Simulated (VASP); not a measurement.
# Band-edge properties of CdCl2, part 6 of 10

Aim: the gap of CdCl2, the masses at its band edges and their response to strain. The start is a computed cell from the Materials Project.

VASP 6.6.1, plane waves and PAW; the level of theory is named at each step.

So far, least gap on mesh and path (eV): step 3 (bands on a dense mesh, PBEsol) 2.99; step 5 (bands with spin-orbit coupling, PBEsol, spin-orbit coupling) 2.96; step 8 (bands on the mesh of the strain series, PBEsol) 2.99.

### 9. Strained cell, atoms relaxed, strain hydrostatic -0.5 %

Level of this step: PBEsol; plane waves and PAW (Cd, Cl) (VASP).

Strain can move atoms inside the cell where symmetry leaves them free, so a relaxation comes before the gap is read.

INCAR reads:

```
SYSTEM = CdCl2
PREC = Accurate
ENCUT = 400
EDIFF = 1E-06
NELM = 100
ISMEAR = 0
SIGMA = 0.02
LREAL = .FALSE.
ALGO = Normal
GGA = PS
NBANDS = 19
LORBIT = 11
LWAVE = .FALSE.
LCHARG = .FALSE.
KPAR = 4
IBRION = 2
NSW = 30
ISIF = 2
EDIFFG = -0.003
```

POSCAR reads:

```
CdCl2
1.0
    4.0566906200      0.0000000000      0.0000000000
    0.0000000000      4.0566906200      0.0000000000
    0.0000000000      0.0000000000      5.3198232200
Cd Cl
1 2
Direct
    0.5000000000      0.5000000000      0.5000000000
    0.0000000000      0.5000000000      0.2354569280
    0.5000000000      0.0000000000      0.7645430720
```

KPOINTS reads:

```
Automatic mesh
0
Gamma
8 8 6
0 0 0
```

PAW data sets: Cd and Cl (PBE family, release 64).

On the command line:

```console
$ mpirun -np 4 vasp_std
```

The program printed:

```text
[... set-up lines as in an earlier step ...]
 entering main loop
       N       E                     dE             d eps       ncg     rms          rms(c)
DAV:   1     0.158288918990E+03    0.15829E+03   -0.10828E+04  2296   0.983E+02
DAV:   2     0.103492053287E+01   -0.15725E+03   -0.15355E+03  2783   0.263E+02
DAV:   3    -0.872345294011E+01   -0.97584E+01   -0.97293E+01  2654   0.673E+01
DAV:   4    -0.882988725233E+01   -0.10643E+00   -0.10640E+00  2755   0.753E+00
DAV:   5    -0.883151731928E+01   -0.16301E-02   -0.16300E-02  2776   0.895E-01    0.829E+00
DAV:   6    -0.821967276954E+01    0.61184E+00   -0.10906E+00  2898   0.153E+01    0.678E+00
DAV:   7    -0.816546673963E+01    0.54206E-01   -0.41555E-01  2589   0.482E+00    0.324E+00
DAV:   8    -0.816232470240E+01    0.31420E-02   -0.94171E-02  2864   0.364E+00    0.625E-01
DAV:   9    -0.816019263995E+01    0.21321E-02   -0.13746E-02  2612   0.169E+00    0.206E-01
DAV:  10    -0.816057338158E+01   -0.38074E-03   -0.15710E-03  2548   0.296E-01    0.666E-02
DAV:  11    -0.816062992492E+01   -0.56543E-04   -0.71680E-05  2871   0.767E-02    0.342E-02
DAV:  12    -0.816068739746E+01   -0.57473E-04   -0.63431E-05  2457   0.627E-02    0.581E-03
DAV:  13    -0.816068947856E+01   -0.20811E-05   -0.42943E-06  2972   0.217E-02    0.696E-03
DAV:  14    -0.816069038847E+01   -0.90991E-06   -0.11767E-06  2027   0.721E-03
   1 F= -.81606904E+01 E0= -.81606904E+01  d E =-.816069E+01
 curvature:   0.00 expect dE= 0.000E+00 dE for cont linesearch  0.000E+00
 trial: gam= 0.00000 g(F)=  0.979E-03 g(S)=  0.000E+00 ort = 0.000E+00 (trialstep = 0.100E+01)
 search vector abs. value=  0.979E-03
 bond charge predicted
       N       E                     dE             d eps       ncg     rms          rms(c)
DAV:   1    -0.816125200639E+01   -0.56253E-03   -0.87259E-02  2301   0.140E+00    0.164E-01
DAV:   2    -0.816154198603E+01   -0.28998E-03   -0.31861E-03  2644   0.345E-01    0.655E-02
DAV:   3    -0.816153290918E+01    0.90769E-05   -0.27494E-05  2892   0.383E-02    0.434E-02
DAV:   4    -0.816152896048E+01    0.39487E-05   -0.48327E-05  2537   0.378E-02    0.119E-02
DAV:   5    -0.816152937312E+01   -0.41264E-06   -0.73544E-06  2484   0.153E-02
   2 F= -.81615294E+01 E0= -.81615294E+01  d E =-.838985E-03
 trial-energy change:   -0.000839  1 .order   -0.000838   -0.000979   -0.000697
 step:   3.4811(harm=  3.4811)  dis= 0.01691  next Energy=    -8.162394 (dE=-0.170E-02)
 bond charge predicted
       N       E                     dE             d eps       ncg     rms          rms(c)
DAV:   1    -0.816068821578E+01    0.84074E-03   -0.53808E-01  2295   0.348E+00    0.397E-01
DAV:   2    -0.816248567961E+01   -0.17975E-02   -0.19787E-02  2629   0.858E-01    0.163E-01
DAV:   3    -0.816243321610E+01    0.52464E-04   -0.17024E-04  2865   0.956E-02    0.108E-01
DAV:   4    -0.816241046058E+01    0.22756E-04   -0.28292E-04  2522   0.917E-02    0.300E-02
DAV:   5    -0.816241268446E+01   -0.22239E-05   -0.42892E-05  2496   0.370E-02    0.149E-02
DAV:   6    -0.816240846686E+01    0.42176E-05   -0.43237E-06  2277   0.124E-02    0.102E-02
DAV:   7    -0.816240673353E+01    0.17333E-05   -0.12785E-05  2462   0.189E-02    0.176E-02
DAV:   8    -0.816240687611E+01   -0.14259E-06   -0.14421E-06  1889   0.714E-03
   3 F= -.81624069E+01 E0= -.81624069E+01  d E =-.171649E-02
 curvature:  -1.74 expect dE=-0.425E-06 dE for cont linesearch -0.425E-06
 trial: gam=-0.01555 g(F)=  0.244E-06 g(S)=  0.000E+00 ort = 0.155E-04 (trialstep = 0.150E+01)
 search vector abs. value=  0.161E-09
 reached required accuracy - stopping structural energy minimisation
```

Wall time 21 s (4 MPI ranks of Intel Xeon Platinum 8488C (Sapphire Rapids), shared host); peak memory 0.81 GiB.

OUTCAR, selected parts (step 9):

```text
   ENCUT  =  400.0 eV  29.40 Ry    5.42 a.u.   6.62  6.62  8.68*2*pi/ulx,y,z

   NELECT =      26.0000    total number of electrons

 E-fermi :  -1.2463

 k-point     1 :       0.0000    0.0000    0.0000
  band No.  band energies     occupation
    ...
      9      -2.7505      2.00000
     10      -2.7505      2.00000
     11      -1.4741      2.00000
     12      -1.3993      2.00000
     13      -1.3993      2.00000
     14       1.5720      0.00000
     15       4.5334      0.00000
     16       6.7950      0.00000
     17       8.2027      0.00000
     18       8.2027      0.00000
    ...

  Total       -0.2605796     -0.2605796     -0.0617872      0.0000000      0.0000000      0.0000000
  in kB       -4.7688105     -4.7688105     -1.1307545      0.0000000      0.0000000      0.0000000
  external PRESSURE =      -3.5561251 kB  Pullay stress =       0.0000000 kB

 POSITION                                       TOTAL-FORCE (eV/Angst)
 -----------------------------------------------------------------------------------
      2.02835      2.02835      2.65991         0.000000      0.000000      0.000000
      0.00000      2.02835      1.23568         0.000000      0.000000     -0.001592
      2.02835      0.00000      4.08415         0.000000      0.000000      0.001592
 -----------------------------------------------------------------------------------
    total drift:                                0.000000      0.000000      0.000000

  FREE ENERGIE OF THE ION-ELECTRON SYSTEM (eV)
  ---------------------------------------------------
  free  energy   TOTEN  =        -8.1624068761 eV

  energy  without entropy=       -8.1624068761  energy(sigma->0) =       -8.16240688

[... 5 parts as in an earlier step ...]

[... 12 further parts left out ...]
```

CONTCAR:

```
CdCl2
   1.00000000000000
     4.0566906200000004    0.0000000000000000    0.0000000000000000
     0.0000000000000000    4.0566906200000004    0.0000000000000000
     0.0000000000000000    0.0000000000000000    5.3198232200000000
  Cd              Cl
     1     2
Direct
     0.5000000000000000    0.5000000000000000    0.5000000000000000
     0.0000000000000000    0.5000000000000000    0.2322778432617276
     0.5000000000000000    0.0000000000000000    0.7677221567382724
```

Relaxation path:

```tsv
step	energy less that of the first step (eV)	largest force (eV/Å)
1	0.0000	0.1007
2	-0.0008	0.0718
3	-0.0017	0.0016
```

The atoms that moved most (Å):

```tsv
atom	dx	dy	dz	length
Cl2	0.000	0.000	-0.017	0.017
Cl3	0.000	0.000	0.017	0.017
```

Final coordinates:

```xyz
3
Lattice="4.0567 0.0000 0.0000 0.0000 4.0567 0.0000 0.0000 0.0000 5.3198" Properties=species:S:1:pos:R:3 pbc="T T T"
Cd    2.0283    2.0283    2.6599
Cl    0.0000    2.0283    1.2357
Cl    2.0283    0.0000    4.0841
```

This step gave:

| Quantity | Value |
| --- | --- |
| SCF cycles | 27 |
| bands | 19 |
| free energy (TOTEN) | -8.162 eV |
| Fermi energy | -1.246 eV |
| pressure | -0.3556 GPa |
| gap on the k-mesh | 2.971 eV |
| least direct gap on the k-mesh | 2.971 eV |

The relaxation ends 0.6 meV an atom lower, with a largest force of 0.0016 eV/Å.

### 10. Bands of the strained cell, strain hydrostatic -0.5 %

The gap is read at the strained, relaxed geometry.

Changes to INCAR since step 9:

```diff
@@ -10,3 +10,3 @@
 GGA = PS
-NBANDS = 19
+NBANDS = 26
 LORBIT = 11
@@ -15,5 +15,2 @@
 KPAR = 4
-IBRION = 2
-NSW = 30
 ISIF = 2
-EDIFFG = -0.003
```

POSCAR reads:

```
CdCl2
1.0
    4.0566906200      0.0000000000      0.0000000000
    0.0000000000      4.0566906200      0.0000000000
    0.0000000000      0.0000000000      5.3198232200
Cd Cl
1 2
Direct
    0.5000000000      0.5000000000      0.5000000000
    0.0000000000      0.5000000000      0.2322778433
    0.5000000000      0.0000000000      0.7677221567
```

KPOINTS is that of step 9.

KPOINTS_OPT reads:

```
Line mode
16
Line-mode
Reciprocal
  0.00000000   0.00000000   0.00000000 GAMMA
  0.00000000   0.50000000   0.00000000 X

  0.00000000   0.50000000   0.00000000 X
  0.50000000   0.50000000   0.00000000 M

  0.50000000   0.50000000   0.00000000 M
  0.00000000   0.00000000   0.00000000 GAMMA

  0.00000000   0.00000000   0.00000000 GAMMA
  0.00000000   0.00000000   0.50000000 Z

  0.00000000   0.00000000   0.50000000 Z
  0.00000000   0.50000000   0.50000000 R

  0.00000000   0.50000000   0.50000000 R
  0.50000000   0.50000000   0.50000000 A

  0.50000000   0.50000000   0.50000000 A
  0.00000000   0.00000000   0.50000000 Z

  0.00000000   0.50000000   0.00000000 X
  0.00000000   0.50000000   0.50000000 R

  0.50000000   0.50000000   0.00000000 M
  0.50000000   0.50000000   0.50000000 A
```

On the command line:

```console
$ mpirun -np 4 vasp_std
```

The program printed:

```text
[... set-up lines as in an earlier step ...]
 entering main loop
       N       E                     dE             d eps       ncg     rms          rms(c)
DAV:   1     0.156088996567E+03    0.15609E+03   -0.10402E+04  3128   0.720E+02
DAV:   2     0.574837290290E+00   -0.15551E+03   -0.14883E+03  3780   0.209E+02
DAV:   3    -0.875302860961E+01   -0.93279E+01   -0.92873E+01  3834   0.525E+01
DAV:   4    -0.883909257028E+01   -0.86064E-01   -0.86040E-01  3864   0.523E+00
DAV:   5    -0.884039803446E+01   -0.13055E-02   -0.13054E-02  3996   0.639E-01    0.808E+00
DAV:   6    -0.822361014633E+01    0.61679E+00   -0.76693E-01  3902   0.111E+01    0.668E+00
DAV:   7    -0.816738646456E+01    0.56224E-01   -0.32235E-01  3850   0.332E+00    0.323E+00
DAV:   8    -0.816338724616E+01    0.39992E-02   -0.71994E-02  3826   0.239E+00    0.581E-01
DAV:   9    -0.816202181986E+01    0.13654E-02   -0.95230E-03  3782   0.115E+00    0.216E-01
DAV:  10    -0.816227895416E+01   -0.25713E-03   -0.13566E-03  3630   0.266E-01    0.653E-02
DAV:  11    -0.816236968135E+01   -0.90727E-04   -0.12800E-04  3702   0.668E-02    0.326E-02
DAV:  12    -0.816240269708E+01   -0.33016E-04   -0.33293E-05  3384   0.298E-02    0.662E-03
DAV:  13    -0.816240606578E+01   -0.33687E-05   -0.43572E-06  3802   0.151E-02    0.693E-03
DAV:  14    -0.816240685680E+01   -0.79102E-06   -0.85564E-07  2910   0.512E-03
   1 F= -.81624069E+01 E0= -.81624069E+01  d E =-.520993E-26
 Start KPOINTS_OPT (optional k-point list driver)
k-point batch [1-60\144]
       N       E                     dE             ncg
DAV:   1    -0.389632402384E+03   -0.23927E+05     3136
DAV:   2    -0.948404130690E+04   -0.90944E+04     3814
DAV:   3    -0.100136413747E+05   -0.52960E+03     3898
DAV:   4    -0.100184316602E+05   -0.47903E+01     3764
DAV:   5    -0.100185047059E+05   -0.73046E-01     3934
DAV:   6    -0.100185061745E+05   -0.14686E-02     3820
DAV:   7    -0.100185062074E+05   -0.32937E-04     3900
DAV:   8    -0.100185062081E+05   -0.65629E-06     2780
[...]
k-point batch [121-144\144]
       N       E                     dE             ncg
DAV:   1     0.232459802394E+05   -0.18114E+05     1248
DAV:   2     0.197046300011E+05   -0.35414E+04     1516
DAV:   3     0.195074173288E+05   -0.19721E+03     1538
DAV:   4     0.195056094783E+05   -0.18079E+01     1670
DAV:   5     0.195055810065E+05   -0.28472E-01     1560
DAV:   6     0.195055804252E+05   -0.58127E-03     1662
DAV:   7     0.195055804121E+05   -0.13134E-04     1532
DAV:   8     0.195055804118E+05   -0.27299E-06     1336
```

It took 30 s on 4 MPI ranks; peak memory 1 GiB.

OUTCAR, selected parts (step 10):

```text
   NELECT =      26.0000    total number of electrons

 E-fermi :  -1.2566

 k-point     1 :       0.0000    0.0000    0.0000
  band No.  band energies     occupation
    ...
      9      -2.7504      2.00000
     10      -2.7504      2.00000
     11      -1.4739      2.00000
     12      -1.3991      2.00000
     13      -1.3991      2.00000
     14       1.5719      0.00000
     15       4.5332      0.00000
     16       6.7951      0.00000
     17       8.2028      0.00000
     18       8.2028      0.00000
    ...

  Total       -0.2628552     -0.2628552     -0.0641276      0.0000000      0.0000000      0.0000000
  in kB       -4.8104544     -4.8104544     -1.1735850      0.0000000      0.0000000      0.0000000
  external PRESSURE =      -3.5981646 kB  Pullay stress =       0.0000000 kB

 POSITION                                       TOTAL-FORCE (eV/Angst)
 -----------------------------------------------------------------------------------
      2.02835      2.02835      2.65991         0.000000      0.000000      0.000000
      0.00000      2.02835      1.23568         0.000000     -0.000000     -0.001299
      2.02835      0.00000      4.08415         0.000000     -0.000000      0.001299
 -----------------------------------------------------------------------------------
    total drift:                                0.000000      0.000000      0.000000

  FREE ENERGIE OF THE ION-ELECTRON SYSTEM (eV)
  ---------------------------------------------------
  free  energy   TOTEN  =        -8.1624068568 eV

  energy  without entropy=       -8.1624068568  energy(sigma->0) =       -8.16240686

[... 8 parts as in an earlier step ...]

[... 9 further parts left out ...]
```

Numbers from this step:

```yaml
scf_cycles: 14
bands: 26
fermi_energy: -1.257 eV
pressure: -0.3598 GPa
least_gap_on_mesh_and_path: 2.971 eV
least_direct_gap_on_mesh_and_path: 2.971 eV
```

The electronic bands at the labelled points (eV, zero at the valence-band top; v1 is the highest filled band, c1 the lowest empty one):

```tsv
point	v4	v3	v2	v1	c1	c2	c3	c4
Γ	-1.35	-0.07	0.00	0.00	2.97	5.93	8.19	9.60
0.53 of the way	-1.12	-0.74	-0.46	-0.10	4.12	6.93	7.95	9.70
X	-1.06	-1.04	-0.88	-0.24	5.01	7.40	7.93	9.67
0.53 of the way	-1.39	-1.12	-1.09	-0.44	5.50	6.73	7.16	9.42
M	-1.31	-1.22	-1.22	-0.48	5.69	6.21	6.21	9.38
0.47 of the way	-1.55	-0.93	-0.69	-0.37	4.92	7.37	7.39	9.26
Γ	-1.35	-0.07	0.00	0.00	2.97	5.93	8.19	9.60
0.47 of the way	-1.24	-0.43	-0.13	-0.13	3.57	6.00	8.46	9.67
Z	-1.05	-0.82	-0.33	-0.33	4.43	5.85	9.20	9.66
0.47 of the way	-0.95	-0.52	-0.32	-0.29	4.49	6.79	8.25	9.32
R	-0.82	-0.41	-0.28	-0.24	4.29	7.35	8.54	8.81
0.47 of the way	-1.70	-0.75	-0.65	-0.40	5.31	7.73	7.98	9.35
A	-1.45	-1.45	-1.14	-0.73	6.21	7.58	7.58	10.05
0.47 of the way	-1.33	-1.10	-0.42	-0.26	5.24	7.86	8.22	8.26
Z	-1.05	-0.82	-0.33	-0.33	4.43	5.85	9.20	9.66
jump to X	-1.06	-1.04	-0.88	-0.24	5.01	7.40	7.93	9.67
0.47 of the way	-0.86	-0.74	-0.60	-0.24	4.67	7.42	8.19	9.22
R	-0.82	-0.41	-0.28	-0.24	4.29	7.35	8.54	8.81
jump to M	-1.31	-1.22	-1.22	-0.48	5.69	6.21	6.21	9.38
0.53 of the way	-1.35	-1.35	-1.23	-0.60	5.98	6.86	6.86	9.69
A	-1.45	-1.45	-1.14	-0.73	6.21	7.58	7.58	10.05
```

Of the projections kept (Cd, Cl), the largest for each band there; the rest of the weight can lie on other orbitals:

```tsv
point	v4	v3	v2	v1	c1	c2	c3	c4
Γ	Cl 0.86	Cl 0.89	Cl 0.91	Cl 0.91	Cd 0.53	Cd 0.87	Cd 0.88	Cd 0.81
X	Cl 0.93	Cl 0.83	Cl 0.80	Cl 0.97	Cd 0.54	Cl 0.68	Cd 0.66	Cd 0.83
M	Cl 0.90	Cl 0.91	Cl 0.91	Cl 1.00	Cd 0.66	Cd 0.70	Cd 0.70	Cd 0.70
Γ	Cl 0.86	Cl 0.89	Cl 0.91	Cl 0.91	Cd 0.53	Cd 0.87	Cd 0.88	Cd 0.81
Z	Cl 0.84	Cl 0.84	Cl 0.92	Cl 0.92	Cl 0.55	Cd 0.64	Cd 0.85	Cd 0.51
R	Cl 0.80	Cl 0.85	Cl 0.95	Cl 0.97	Cd 0.66	Cl 0.61	Cl 0.57	Cd 0.90
```

Between step 8 and this run (strain hydrostatic -0.5 %) the value for the least gap on mesh and path moves from 2.99 eV to 2.97 eV.

### 11. Strained cell, atoms relaxed, strain hydrostatic 0.5 %

Changes to INCAR since step 10:

```diff
@@ -10,3 +10,3 @@
 GGA = PS
-NBANDS = 26
+NBANDS = 19
 LORBIT = 11
@@ -15,2 +15,5 @@
 KPAR = 4
+IBRION = 2
+NSW = 30
 ISIF = 2
+EDIFFG = -0.003
```

POSCAR reads:

```
CdCl2
1.0
    4.0974613800      0.0000000000      0.0000000000
    0.0000000000      4.0974613800      0.0000000000
    0.0000000000      0.0000000000      5.3732887800
Cd Cl
1 2
Direct
    0.5000000000      0.5000000000      0.5000000000
    0.0000000000      0.5000000000      0.2354569280
    0.5000000000      0.0000000000      0.7645430720
```

KPOINTS is that of step 10.

On the command line:

```console
$ mpirun -np 4 vasp_std
```

The program printed:

```text
[... set-up lines as in an earlier step ...]
 entering main loop
       N       E                     dE             d eps       ncg     rms          rms(c)
DAV:   1     0.156969995872E+03    0.15697E+03   -0.10748E+04  2288   0.978E+02
DAV:   2     0.112116227263E+01   -0.15585E+03   -0.15152E+03  2757   0.261E+02
DAV:   3    -0.873884928825E+01   -0.98600E+01   -0.98282E+01  2641   0.674E+01
DAV:   4    -0.884972410237E+01   -0.11087E+00   -0.11084E+00  2804   0.765E+00
[...]
DAV:  13    -0.815666431895E+01   -0.15918E-05   -0.27172E-06  2846   0.160E-02    0.601E-03
DAV:  14    -0.815666533434E+01   -0.10154E-05   -0.11991E-06  2012   0.681E-03    0.303E-03
DAV:  15    -0.815666536781E+01   -0.33474E-07   -0.59673E-08  1554   0.205E-03
   1 F= -.81566654E+01 E0= -.81566654E+01  d E =-.815667E+01
[...]
N       E                     dE             d eps       ncg     rms          rms(c)
DAV:   1    -0.815717691139E+01   -0.51158E-03   -0.78081E-02  2301   0.131E+00    0.154E-01
[...]
DAV:   5    -0.815742727589E+01   -0.32048E-06   -0.69307E-06  2478   0.148E-02
   2 F= -.81574273E+01 E0= -.81574273E+01  d E =-.761908E-03
 trial-energy change:   -0.000762  1 .order   -0.000758   -0.000874   -0.000642
 step:   3.7685(harm=  3.7685)  dis= 0.01731  next Energy=    -8.158313 (dE=-0.165E-02)
[...]
N       E                     dE             d eps       ncg     rms          rms(c)
DAV:   1    -0.815640382774E+01    0.10231E-02   -0.59950E-01  2295   0.364E+00    0.432E-01
DAV:   2    -0.815841372008E+01   -0.20099E-02   -0.22083E-02  2633   0.903E-01    0.170E-01
DAV:   3    -0.815835910856E+01    0.54612E-04   -0.19136E-04  2877   0.100E-01    0.114E-01
DAV:   4    -0.815833769351E+01    0.21415E-04   -0.36606E-04  2527   0.103E-01    0.304E-02
DAV:   5    -0.815834003060E+01   -0.23371E-05   -0.54416E-05  2499   0.415E-02    0.164E-02
DAV:   6    -0.815833298262E+01    0.70480E-05   -0.82675E-06  2490   0.163E-02    0.118E-02
DAV:   7    -0.815833074017E+01    0.22425E-05   -0.19728E-05  2503   0.230E-02    0.226E-02
DAV:   8    -0.815833077180E+01   -0.31633E-07   -0.21947E-06  2270   0.871E-03
   3 F= -.81583308E+01 E0= -.81583308E+01  d E =-.166540E-02
[...]
reached required accuracy - stopping structural energy minimisation
```

Wall time 22 s (4 MPI ranks); peak memory 0.83 GiB.

From OUTCAR (step 11):

```text
  Total       -0.4805427     -0.4805427     -0.1572189      0.0000000      0.0000000      0.0000000
  in kB       -8.5343938     -8.5343938     -2.7921929      0.0000000      0.0000000      0.0000000
  external PRESSURE =      -6.6203268 kB  Pullay stress =       0.0000000 kB

 POSITION                                       TOTAL-FORCE (eV/Angst)
 -----------------------------------------------------------------------------------
      2.04873      2.04873      2.68664        -0.000000      0.000000      0.000000
      0.00000      2.04873      1.28248         0.000000     -0.000000      0.000684
      2.04873      0.00000      4.09081         0.000000     -0.000000     -0.000684
 -----------------------------------------------------------------------------------
    total drift:                                0.000000      0.000000      0.000000

  FREE ENERGIE OF THE ION-ELECTRON SYSTEM (eV)
  ---------------------------------------------------
  free  energy   TOTEN  =        -8.1583307718 eV

  energy  without entropy=       -8.1583307718  energy(sigma->0) =       -8.15833077

[... 2 parts as in an earlier step ...]

[... 2 further parts left out ...]
[key lines of the parts left out:]
E-fermi :  -1.5393
```

Step by step:

```tsv
step	energy less that of the first step (eV)	largest force (eV/Å)
1	0.0000	0.0952
2	-0.0008	0.0699
3	-0.0017	0.0007
```

The atoms that moved most (Å):

```tsv
atom	dx	dy	dz	length
Cl3	0.000	0.000	-0.017	0.017
Cl2	0.000	0.000	0.017	0.017
```

Final coordinates:

```cif
data_structure
_symmetry_space_group_name_H-M 'P 1'
_symmetry_Int_Tables_number 1
_cell_length_a 4.0975
_cell_length_b 4.0975
_cell_length_c 5.3733
_cell_angle_alpha 90.000
_cell_angle_beta 90.000
_cell_angle_gamma 90.000
_cell_volume 90.21
loop_
_atom_site_label
_atom_site_type_symbol
_atom_site_fract_x
_atom_site_fract_y
_atom_site_fract_z
_atom_site_occupancy
Cd1 Cd 0.50000 0.50000 0.50000 1
Cl2 Cl 0.00000 0.50000 0.23868 1
Cl3 Cl 0.50000 0.00000 0.76132 1
```

The relaxation ends 0.6 meV an atom lower, with a largest force of 6.8e-4 eV/Å.

[end of part 6 of 10]

[Lines on the potential files, build, host, timing and source positions are cut from VASP's logs without a mark.]

[Logs are printed without paths, hosts, clocks, repeated set-up lines and the standing remarks that a program may print on its own settings, such as how far it seeks lower states.]

[Hosts, paths, dates, database ids (printed as entryN), source tags and the programs' standing remarks are cut or masked in the printed files.]

[In band tables of VASP the shares of atoms and orbitals are scaled to a sum of 1 inside the atoms' spheres.]
